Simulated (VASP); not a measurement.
# SrO: NMR shieldings

Aim: NMR shielding tensors and field gradients of SrO. The cell is of the rock-salt type, one of the forms listed for this formula. The start is a cell from a database of measured crystal structures.

Program: VASP 6.6.1. Level of theory: PBE; plane waves and PAW (Sr_sv, O), in the first sound run; inputs show where later runs differ. Results are calculated unless marked as measured.

The database entry behind the starting cell differs from later determinations by our own check (about 0.5 % short), so it need not match the best structure at ambient conditions.

### Step 1. Set-up

Symmetry: Fm-3m, No. 225, cubic system. The conventional cell has a = 5.133 Å, b = 5.133 Å, c = 5.133 Å, α = 90.00°, β = 90.00°, γ = 90.00°. Nearest to Sr lie 6 O at 2.57 Å. Nearest to O lie 6 Sr at 2.57 Å. Farther neighbours and most contacts between anions are not listed.

As a file:

```xyz
2
Lattice="0.0000 2.5663 2.5663 2.5663 0.0000 2.5663 2.5663 2.5663 0.0000" Properties=species:S:1:pos:R:3 pbc="T T T"
Sr    2.5663    2.5663    2.5663
O     0.0000    0.0000    0.0000
```

### Step 2. Ground state

A ground-state run shows first whether the cell has a gap, which the response steps need; its size sets how fine their mesh has to be.

Input file INCAR:

```
SYSTEM = SrO
PREC = Accurate
ENCUT = 520
EDIFF = 1E-07
NELM = 100
ISMEAR = 0
SIGMA = 0.01
LREAL = .FALSE.
ALGO = Normal
GGA = PE
NBANDS = 14
LORBIT = 11
LWAVE = .FALSE.
LCHARG = .FALSE.
KPAR = 2
```

Input file POSCAR:

```
SrO
1.0
    0.0000000000      2.5663000000      2.5663000000
    2.5663000000      0.0000000000      2.5663000000
    2.5663000000      2.5663000000      0.0000000000
Sr O
1 1
Direct
    0.5000000000      0.5000000000      0.5000000000
    0.0000000000      0.0000000000      0.0000000000
```

Input file KPOINTS:

```
Automatic mesh
0
Gamma
6 6 6
0 0 0
```

PAW data sets: Sr_sv and O (PBE family, release 64).

On the command line:

```bash
$ mpirun -np 2 vasp_std
```

Log:

```text
[banner, memory and clock lines left out]
running    2 mpi-ranks, on    1 nodes
 distrk:  each k-point on    1 cores,    2 groups
 distr:  one band on    1 cores,    1 groups

 POSCAR found type information on POSCAR SrO
 POSCAR found :  2 types and       2 ions
 LDA part: xc-table for (Slater+PW92), standard interpolation
 POSCAR, INCAR and KPOINTS ok, starting setup
 FFT: planning ... GRIDC
 FFT: planning ... GRID_SOFT
 FFT: planning ... GRID
 WAVECAR not read
 entering main loop
       N       E                     dE             d eps       ncg     rms          rms(c)
DAV:   1     0.646390334084E+02    0.64639E+02   -0.80634E+03   448   0.109E+03
DAV:   2    -0.105913298864E+02   -0.75230E+02   -0.69072E+02   634   0.223E+02
DAV:   3    -0.141794072669E+02   -0.35881E+01   -0.35714E+01   640   0.438E+01
DAV:   4    -0.142402223498E+02   -0.60815E-01   -0.60804E-01   544   0.449E+00
DAV:   5    -0.142412882957E+02   -0.10659E-02   -0.10659E-02   604   0.412E-01    0.166E+01
DAV:   6    -0.121749547513E+02    0.20663E+01   -0.72893E+00   460   0.209E+01    0.198E+01
DAV:   7    -0.120452947624E+02    0.12966E+00   -0.35472E-01   512   0.525E+00    0.114E+01
DAV:   8    -0.120344333844E+02    0.10861E-01   -0.11832E-01   532   0.357E+00    0.668E-01
DAV:   9    -0.120362969166E+02   -0.18635E-02   -0.61646E-03   634   0.528E-01    0.237E-01
DAV:  10    -0.120367437261E+02   -0.44681E-03   -0.44262E-04   484   0.212E-01    0.112E-01
DAV:  11    -0.120369006341E+02   -0.15691E-03   -0.15905E-04   484   0.975E-02    0.383E-02
DAV:  12    -0.120369172047E+02   -0.16571E-04   -0.30912E-05   478   0.429E-02    0.400E-02
DAV:  13    -0.120369178876E+02   -0.68288E-06   -0.22778E-06   514   0.134E-02    0.275E-03
DAV:  14    -0.120369176930E+02    0.19457E-06   -0.14792E-07   504   0.300E-03    0.194E-03
DAV:  15    -0.120369176587E+02    0.34294E-07   -0.19818E-08   278   0.114E-03
   1 F= -.12036918E+02 E0= -.12036918E+02  d E =-.531063E-13
```

Elapsed: 6.4 s, on 2 MPI ranks of Intel Xeon Platinum 8259CL at 2.50GHz (Skylake/Cascade Lake), shared host; peak memory 0.29 GiB.

Lines that name or quote the potential files are left out of all logs, and their timing lines are given in words.

Parts of OUTCAR (step 2):

```text
ion  position               nearest neighbor table
   1  0.500  0.500  0.500-   2 2.57   2 2.57   2 2.57   2 2.57   2 2.57   2 2.57
   2  0.000  0.000  0.000-   1 2.57   1 2.57   1 2.57   1 2.57   1 2.57   1 2.57

  LATTYP: Found a face centered cubic cell.
 ALAT       =     5.1326000000

 Subroutine GETGRP returns: Found 48 space group operations
 (whereof 48 operations were pure point group operations)

The static configuration has the point symmetry O_h .

 Found     16 irreducible k-points:

   k-points           NKPTS =     16   k-points in BZ     NKDIM =     16   number of bands    NBANDS=     14

   dimension x,y,z NGX =    28 NGY =   28 NGZ =   28
   dimension x,y,z NGXF=    56 NGYF=   56 NGZF=   56

   ENCUT  =  520.0 eV  38.22 Ry    6.18 a.u.   6.75  6.75  6.75*2*pi/ulx,y,z

   NELECT =      16.0000    total number of electrons

 k-points in reciprocal lattice and weights: Automatic mesh
   0.00000000  0.00000000  0.00000000       0.005
   0.16666667  0.00000000  0.00000000       0.037
   0.33333333  0.00000000  0.00000000       0.037
   0.50000000  0.00000000  0.00000000       0.019
   0.16666667  0.16666667  0.00000000       0.028
   0.33333333  0.16666667  0.00000000       0.111
   0.50000000  0.16666667  0.00000000       0.111
  -0.33333333  0.16666667  0.00000000       0.111
  -0.16666667  0.16666667  0.00000000       0.056
[...]
-0.33333333  0.33333333  0.16666667       0.111
  -0.33333333  0.50000000  0.16666667       0.056

 average (electrostatic) potential at core
       1 -36.4297       2 -70.7007

 E-fermi :   1.7358

 k-point     1 :       0.0000    0.0000    0.0000
  band No.  band energies     occupation
    ...
      4     -12.3126      2.00000
      5     -12.3126      2.00000
      6       1.6898      2.00000
      7       1.6898      2.00000
      8       1.6898      2.00000
      9       5.7122      0.00000
     10       7.9120      0.00000
     11       7.9120      0.00000
     12       7.9120      0.00000
     13      10.0921      0.00000
    ...

 k-point     2 :       0.1667    0.0000    0.0000
  band No.  band energies     occupation
    ...
      4     -12.3336      2.00000
      5     -11.8349      2.00000
      6       0.9656      2.00000
      7       1.3580      2.00000
      8       1.3580      2.00000
      9       6.8661      0.00000
     10       7.7141      0.00000
     11       8.4492      0.00000
     12       8.4492      0.00000
     13      10.7958      0.00000
    ...

 k-point     3 :       0.3333    0.0000    0.0000
  band No.  band energies     occupation
    ...
      4     -12.3749      2.00000
      5     -11.3118      2.00000
      6      -0.0675      2.00000
      7       0.7908      2.00000
      8       0.7908      2.00000
      9       7.9003      0.00000
     10       9.0164      0.00000
     11       9.7505      0.00000
     12       9.7505      0.00000
     13      12.3731      0.00000
    ...

  Total        0.8275135      0.8275135      0.8275135      0.0000000      0.0000000     -0.0000000
  in kB       39.2223324     39.2223324     39.2223324      0.0000000      0.0000000     -0.0000000
  external PRESSURE =      39.2223324 kB  Pullay stress =       0.0000000 kB

  energy-cutoff  :      520.00
  volume of cell :       33.80
      direct lattice vectors                 reciprocal lattice vectors
     0.000000000  2.566300000  2.566300000    -0.194833028  0.194833028  0.194833028
     2.566300000  0.000000000  2.566300000     0.194833028 -0.194833028  0.194833028
     2.566300000  2.566300000  0.000000000     0.194833028  0.194833028 -0.194833028

 POSITION                                       TOTAL-FORCE (eV/Angst)
 -----------------------------------------------------------------------------------
      2.56630      2.56630      2.56630         0.000000      0.000000     -0.000000
      0.00000      0.00000      0.00000        -0.000000     -0.000000      0.000000
 -----------------------------------------------------------------------------------
    total drift:                                0.000000      0.000000      0.000000

  FREE ENERGIE OF THE ION-ELECTRON SYSTEM (eV)
  ---------------------------------------------------
  free  energy   TOTEN  =       -12.0369176587 eV

  energy  without entropy=      -12.0369176587  energy(sigma->0) =      -12.03691766

 total charge
# of ion       s       p       d       tot
------------------------------------------
    1        2.017   5.816   0.261   8.094
    2        1.552   3.426   0.000   4.978
--------------------------------------------------
tot          3.570   9.242   0.261  13.072

[... 3 further parts left out ...]
```

The gap is read on the k-mesh alone, so it is an upper bound where the band edges lie off the mesh.

A gap read on the k-mesh alone can miss the band edges.

Numbers from this step:

| Item | Value |
| --- | --- |
| free energy (TOTEN) | -12.04 eV |
| Fermi energy | 1.736 eV |
| pressure | 3.922 GPa |
| gap on the k-mesh | 3.261 eV |
| least direct gap on the k-mesh | 3.346 eV |

The cell has a gap of 3.26 eV on this mesh and a pressure of +3.9 GPa, which holds the misfit of the given cell and coordinates with this functional, and any error of cutoff, mesh and data sets. Spin-orbit coupling is left out, which can shift or reorder these edges.

(Part 1 of 3 ends here.)

[Lines on the potential files, build, host, timing and source positions are cut from VASP's logs without a mark.]

[Logs are printed without paths, hosts, clocks, repeated set-up lines and the standing remarks that a program may print on its own settings, such as how far it seeks lower states.]

[Hosts, paths, dates, database ids (printed as entryN), source tags and the programs' standing remarks are cut or masked in the printed files.]
